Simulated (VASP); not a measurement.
# InNi2SbO6 (R3) in VASP: electric field gradients with PBEsol+U

Aim: the electric field gradients of InNi2SbO6 with PBEsol+U.

Everything below comes from runs of VASP 6.6.1. Logs are shortened: lines on timing, memory, paths and dates and some standing lists are left out, and cuts for length are marked.

### Step 1. The cell of the first run

It takes space group R3 (No. 146, trigonal). Conventional cell: a = 5.286 Å, b = 5.286 Å, c = 14.240 Å, α = 90.00°, β = 90.00°, γ = 120.00°. Within 2.8 Å of In (site symmetry 3) lie 6 O at 2.13 to 2.29 Å. Ni (site symmetry 3) has 6 O at 2.05 to 2.15 Å within 2.7 Å. Within 2.9 Å of Ni (site symmetry 3) lie 6 O at 2.08 to 2.16 Å and 1 Sb at 2.89 Å. Within 2.7 Å of Sb (site symmetry 3) lie 6 O at 2.00 to 2.06 Å. Within 3.3 Å of O (site symmetry 1) lie 1 Sb at 2.00 Å and 2 Ni at 2.08 to 2.15 Å and 1 In at 2.29 Å and 12 O at 2.75 to 3.22 Å. O (site symmetry 1) has 2 Ni at 2.05 to 2.16 Å and 1 Sb at 2.06 Å and 1 In at 2.13 Å and 3 O at 2.66 to 2.75 Å within 2.8 Å.

### Step 2. Electric field gradients, PBEsol+U, collinear spin, ferromagnetic start

The input, INCAR:

```
PREC = Accurate
ENCUT = 520
EDIFF = 1E-8
ISMEAR = -1
SIGMA = 0.02
LREAL = F
LASPH = T
NELM = 200
ALGO = Normal
ISIF = 2
LWAVE = F
LCHARG = F
ISPIN = 2
MAGMOM = 0 2 2 0 0 0 0 0 0 0
LORBIT = 11
LMAXMIX = 4
LDAU = T
LDAUTYPE = 2
LDAUL = -1 2 -1 -1
LDAUU = 0 6.2 0 0
LDAUJ = 0 0 0 0
LDAUPRINT = 1
GGA = PS
LEFG = T
NBANDS = 65
GGA_COMPAT = F
```

The input, KPOINTS:

```
Automatic mesh
0
Gamma
  3 3 3
```

The input, POSCAR:

```
InNi2SbO6
1.0
    2.6431540372      1.5260256949      4.7466677741
   -2.6431540372      1.5260256949      4.7466677741
    0.0000000000     -3.0520513898      4.7466677741
In Ni Sb O
1 2 1 6
Direct
    0.2056830000      0.2056830000      0.2056830000
    0.9983680000      0.9983680000      0.9983680000
    0.4931743300      0.4931743300      0.4931743300
    0.6959510000      0.6959510000      0.6959510000
    0.7864580000      0.0838620000      0.4128670000
    0.0838620000      0.4128670000      0.7864580000
    0.4128670000      0.7864580000      0.0838620000
    0.3021400000      0.8828500000      0.6150450000
    0.8828500000      0.6150450000      0.3021400000
    0.6150450000      0.3021400000      0.8828500000
```

Potentials or basis: VASP PAW PBE potentials, release 64 (In_d, Ni_sv_GW, Sb_d_GW, O).

Started as:

```sh
$ cat potpaw_PBE.64/In_d/POTCAR potpaw_PBE.64/Ni_sv_GW/POTCAR potpaw_PBE.64/Sb_d_GW/POTCAR potpaw_PBE.64/O/POTCAR > POTCAR
$ mpirun -np 1 vasp_std > vasp.out
```

OUTCAR:

```text
PREC = Accurate
   ENCUT = 520
   EDIFF = 1E-8
   ISMEAR = -1
   LREAL = F
   LASPH = T
   NELM = 200
   ISIF = 2
   ISPIN = 2
   LORBIT = 11
   GGA = PS

 ion  position               nearest neighbor table
   1  0.206  0.206  0.206-   9 2.13   8 2.13  10 2.13   7 2.29   6 2.29   5 2.29   2 2.95   3 3.12
                             3 3.12   3 3.12
   2  0.998  0.998  0.998-  10 2.05   8 2.05   9 2.05   7 2.15   6 2.15   5 2.15   1 2.95
   3  0.493  0.493  0.493-   5 2.08   7 2.08   6 2.08   8 2.16  10 2.16   9 2.16   4 2.89   1 3.12
                             1 3.12   1 3.12
   4  0.696  0.696  0.696-   6 2.00   7 2.00   5 2.00   8 2.06  10 2.06   9 2.06   3 2.89
   5  0.786  0.084  0.413-   4 2.00   3 2.08   2 2.15   1 2.29
   6  0.084  0.413  0.786-   4 2.00   3 2.08   2 2.15   1 2.29
   7  0.413  0.786  0.084-   4 2.00   3 2.08   2 2.15   1 2.29
   8  0.302  0.883  0.615-   2 2.05   4 2.06   1 2.13   3 2.16
   9  0.883  0.615  0.302-   2 2.05   4 2.06   1 2.13   3 2.16
  10  0.615  0.302  0.883-   2 2.05   4 2.06   1 2.13   3 2.16

  LATTYP: Found a trigonal (rhomboedric) cell.
 ALAT       =     5.6432147437
 COS(alpha) =     0.5612452927

  Lattice vectors:

 A1 = (   2.6431540372,   1.5260256949,   4.7466677741)
 A2 = (  -2.6431540372,   1.5260256949,   4.7466677741)
 A3 = (   0.0000000000,  -3.0520513898,   4.7466677741)

Analysis of symmetry for initial positions (statically):
=====================================================================
 Subroutine PRICEL returns:
 Original cell was already a primitive cell.

 Routine SETGRP: Setting up the symmetry group for a
 trigonal (rhombohedral) supercell.

 Subroutine GETGRP returns: Found  3 space group operations
 (whereof  3 operations were pure point group operations)
 out of a pool of 12 trial point group operations.

The static configuration has the point symmetry C_3 .

Analysis of symmetry for dynamics (positions and initial velocities):
=====================================================================
 Subroutine PRICEL returns:
 Original cell was already a primitive cell.

 Routine SETGRP: Setting up the symmetry group for a
 trigonal (rhombohedral) supercell.

 Subroutine GETGRP returns: Found  3 space group operations
 (whereof  3 operations were pure point group operations)
 out of a pool of 12 trial point group operations.

The dynamic configuration has the point symmetry C_3 .

Analysis of structural, dynamic, and magnetic symmetry:
=====================================================================
 Subroutine PRICEL returns:
 Original cell was already a primitive cell.

 Routine SETGRP: Setting up the symmetry group for a
 trigonal (rhombohedral) supercell.

 Subroutine GETGRP returns: Found  3 space group operations
 (whereof  3 operations were pure point group operations)
 out of a pool of 12 trial point group operations.

The overall configuration has the point symmetry C_3 .

 Subroutine INISYM returns: Found  3 space group operations
 (whereof  3 operations are pure point group operations),
 and found     1 'primitive' translations

----------------------------------------------------------------------------------------

                                     Primitive cell

  volume of cell :     114.8747

  direct lattice vectors                    reciprocal lattice vectors
     2.643154037  1.526025695  4.746667774     0.189167938  0.109216160  0.070224703
    -2.643154037  1.526025695  4.746667774    -0.189167938  0.109216160  0.070224703
     0.000000000 -3.052051390  4.746667774     0.000000000 -0.218432320  0.070224703

  length of vectors
     5.643214744  5.643214744  5.643214744     0.229443212  0.229443212  0.229443212

  position of ions in fractional coordinates (direct lattice)
     0.205683000  0.205683000  0.205683000
     0.998368000  0.998368000  0.998368000
     0.493174330  0.493174330  0.493174330
     0.695951000  0.695951000  0.695951000
     0.786458000  0.083862000  0.412867000
[... 588 lines left out ...]
     62      14.9549      0.00000
 Fermi energy:         5.2453916317

 spin component 2

 k-point     1 :       0.0000    0.0000    0.0000
  band No.  band energies     occupation
      1     -96.2640      1.00000
      2     -96.0391      1.00000
      3     -56.8582      1.00000
      4     -56.8536      1.00000
      5     -56.8536      1.00000
      6     -56.6427      1.00000
[... 379 lines left out ...]
     61      14.9539      0.00000
     62      15.0775      0.00000
 [bands above 62 left out]

------------------------ aborting loop because EDIFF is reached ----------------------------------------

  FORCE on cell =-STRESS in cart. coord.  units (eV):
  Direction    XX          YY          ZZ          XY          YZ          ZX
  --------------------------------------------------------------------------------------
  -------------------------------------------------------------------------------------
  Total       -4.4006441     -4.4006441     -4.4241717      0.0000020      0.0000000      0.0000000
  in kB      -61.3765435    -61.3765435    -61.7046863      0.0000281      0.0000000      0.0000000
  external PRESSURE =     -61.4859244 kB  Pullay stress =       0.0000000 kB

 VOLUME and BASIS-vectors are now :
 -----------------------------------------------------------------------------
  energy-cutoff  :      520.00
  volume of cell :      114.87
      direct lattice vectors                 reciprocal lattice vectors
     2.643154037  1.526025695  4.746667774     0.189167938  0.109216160  0.070224703
    -2.643154037  1.526025695  4.746667774    -0.189167938  0.109216160  0.070224703
     0.000000000 -3.052051390  4.746667774     0.000000000 -0.218432320  0.070224703

 POSITION                                       TOTAL-FORCE (eV/Angst)
 -----------------------------------------------------------------------------------
      0.00000      0.00000      2.92893         0.000000      0.000000     -0.038006
      0.00000      0.00000     14.21676         0.000000      0.000000      0.011118
      0.00000      0.00000      7.02280         0.000000      0.000000     -0.024518
      0.00000      0.00000      9.91034         0.000000      0.000000      0.010225
      1.85707      0.06804      6.09086         0.029073      0.044729      0.008153
     -0.86961     -1.64229      6.09086         0.024200     -0.047542      0.008153
     -0.98746      1.57425      6.09086        -0.053273      0.002813      0.008153
     -1.53491     -0.06882      8.54417         0.009230      0.052582      0.005574
      0.70785      1.36368      8.54417         0.040923     -0.034284      0.005574
      0.82706     -1.29486      8.54417        -0.050152     -0.018298      0.005574
 -----------------------------------------------------------------------------------
    total drift:                               -0.000001     -0.000001     -0.003185

  FREE ENERGIE OF THE ION-ELECTRON SYSTEM (eV)
  ---------------------------------------------------
  free  energy   TOTEN  =       -59.8722492470 eV

  energy  without entropy=      -59.8722492470  energy(sigma->0) =      -59.87224925

 Electric field gradients (V/A^2)
---------------------------------------------------------------------
 ion       V_xx      V_yy      V_zz      V_xy      V_xz      V_yz
---------------------------------------------------------------------
   1     -21.756   -21.756    43.512     0.000    -0.000    -0.000
   2       0.921     0.921    -1.842    -0.000    -0.000     0.000
   3      -0.924    -0.924     1.849    -0.000     0.000     0.000
   4      -7.920    -7.920    15.841     0.000     0.000    -0.000
   5     -17.719    46.442   -28.722   -27.145   -34.017    52.230
   6      53.909   -25.187   -28.722   -14.210    62.241     3.345
   7       6.893    21.829   -28.722    41.355   -28.224   -55.574
   8      14.477   -22.983     8.507    -4.331    45.873   -28.798
   9      -9.867     1.361     8.507    18.386   -47.876   -25.328
  10     -17.369     8.863     8.507   -14.055     2.004    54.126
---------------------------------------------------------------------

 Electric field gradients after diagonalization (V/A^2)
 (convention: |V_zz| > |V_xx| > |V_yy|)
----------------------------------------------------------------------
 ion       V_xx      V_yy      V_zz     asymmetry (V_yy - V_xx)/ V_zz
----------------------------------------------------------------------
   1     -21.756   -21.756    43.512       0.000
   2       0.921     0.921    -1.842       0.000
   3      -0.924    -0.924     1.849       0.000
   4      -7.920    -7.920    15.841       0.000
   5     -64.535   -23.824    88.359       0.461
   6     -64.535   -23.824    88.359       0.461
   7     -64.535   -23.824    88.359       0.461
   8     -49.524   -14.200    63.724       0.554
   9     -49.524   -14.200    63.724       0.554
  10     -49.524   -14.200    63.724       0.554
----------------------------------------------------------------------

           NMR quadrupolar parameters

 Cq : quadrupolar parameter    Cq=e*Q*V_zz/h
 eta: asymmetry parameters     (V_yy - V_xx)/ V_zz
 Q  : nuclear electric quadrupole moment in mb (millibarn)
----------------------------------------------------------------------
 ion       Cq(MHz)       eta       Q (mb)
----------------------------------------------------------------------
   1       0.105       0.000       1.000
   2      -0.004       0.000       1.000
   3       0.004       0.000       1.000
   4       0.038       0.000       1.000
   5       0.214       0.461       1.000
   6       0.214       0.461       1.000
   7       0.214       0.461       1.000
   8       0.154       0.554       1.000
   9       0.154       0.554       1.000
  10       0.154       0.554       1.000
----------------------------------------------------------------------

 total charge

# of ion       s       p       d       f       tot
--------------------------------------------------
    1        0.635   0.619  10.053   0.000  11.306
    2        2.162   6.248   7.707   0.008  16.125
    3        2.158   6.233   7.699   0.007  16.097
    4        1.050   1.202  10.469   0.188  12.909
    5        1.558   3.432   0.000   0.000   4.990
    6        1.558   3.432   0.000   0.000   4.990
    7        1.558   3.432   0.000   0.000   4.990
    8        1.558   3.446   0.000   0.000   5.004
    9        1.558   3.446   0.000   0.000   5.004
   10        1.558   3.446   0.000   0.000   5.004
--------------------------------------------------
tot         15.352  34.936  35.928   0.204  86.419

 magnetization (x)

# of ion       s       p       d       f       tot
--------------------------------------------------
    1       -0.000   0.001   0.000   0.000   0.000
    2        0.006   0.008   1.757   0.001   1.772
    3        0.007   0.008   1.762   0.001   1.777
    4       -0.001   0.003   0.001   0.002   0.005
    5        0.008   0.052   0.000   0.000   0.060
    6        0.008   0.052   0.000   0.000   0.060
    7        0.008   0.052   0.000   0.000   0.060
    8        0.008   0.057   0.000   0.000   0.065
    9        0.008   0.057   0.000   0.000   0.065
   10        0.008   0.057   0.000   0.000   0.065
--------------------------------------------------
tot          0.057   0.347   3.520   0.003   3.927
```

It took 9.7 min on 1 thread of AMD EPYC 7R43 (Zen 3), shared host; peak memory 0.32 GiB.

What came out:

| Property | Result |
| --- | --- |
| Free energy | -59.8722 eV |
| Pressure | -6.1 GPa |
| Largest force | 0.054 eV/Å |
| Band gap on the k mesh | 1.06 eV |
| Net moment | 4.00 μB per cell |
| Site moments | In +0.00; Ni +1.77, +1.78; Sb +0.01; O +0.06, +0.07 (each value once) μB |
| Largest electric field gradient by atom | In +43.5; Ni -1.8, +1.8; Sb +15.8; O +88.4, +63.7 (each value once) V/Å² |
| Valence electrons inside the program's atomic spheres | In 11.31; Ni 16.12, 16.10; Sb 12.91; O 4.99, 5.00 (each value once) |

Forces in eV/Å, atoms in the order of the input:
```
In   0.000  0.000 -0.038
Ni   0.000  0.000  0.011
Ni   0.000  0.000 -0.025
Sb   0.000  0.000  0.010
O    0.029  0.045  0.008
O    0.024 -0.048  0.008
O   -0.053  0.003  0.008
O    0.009  0.053  0.006
O    0.041 -0.034  0.006
O   -0.050 -0.018  0.006
```

Levels at points of the mesh, in eV from the valence-band top:
Spin up:
| k point | band 49 | band 50 | band 51 | band 52 | band 53 | band 54 | band 55 | band 56 |
| --- | --- | --- | --- | --- | --- | --- | --- | --- |
| (0.00, 0.00, 0.00) | -0.90 | -0.90 | 0.00 | 0.00 | 1.06 | 4.94 | 6.65 | 7.72 |
Spin down:
```
           k point  band 45  band 46  band 47  band 48  band 49  band 50  band 51  band 52
(0.00, 0.00, 0.00)    -1.25    -0.89    -0.86    -0.86     1.15     3.99     3.99     4.79
```

Electric field gradients, principal values (V/Å²):
```
atom    least   middle  greatest (by size)
1 In  -21.756  -21.756              43.512
2 Ni    0.921    0.921              -1.842
3 Ni   -0.924   -0.924               1.849
4 Sb   -7.920   -7.920              15.841
 5 O  -23.824  -64.535              88.359
 6 O  -23.824  -64.535              88.359
 7 O  -23.824  -64.535              88.359
 8 O  -14.200  -49.524              63.724
 9 O  -14.200  -49.524              63.724
10 O  -14.200  -49.524              63.724
```

Eigenvalues of the final occupation matrices:
| site | spin | trace | eigenvalues |
| --- | --- | --- | --- |
| site 2 d | 1 | 4.75 | 0.94 0.94 0.94 0.97 0.97 |
| site 2 d | 2 | 2.99 | 0.10 0.10 0.93 0.93 0.93 |
| site 3 d | 1 | 4.74 | 0.94 0.94 0.94 0.97 0.97 |
| site 3 d | 2 | 2.98 | 0.10 0.10 0.93 0.93 0.93 |

Caveat: the k points lie up to 0.48 Å⁻¹ apart; without QUAD_EFG the Cq values of the log hold for a quadrupole moment of 1 mb, not for the nuclei; the PAW data sets were made with another functional, which shifts forces and pressure a little; spin-orbit coupling is left out, which moves the levels of the heavy elements.
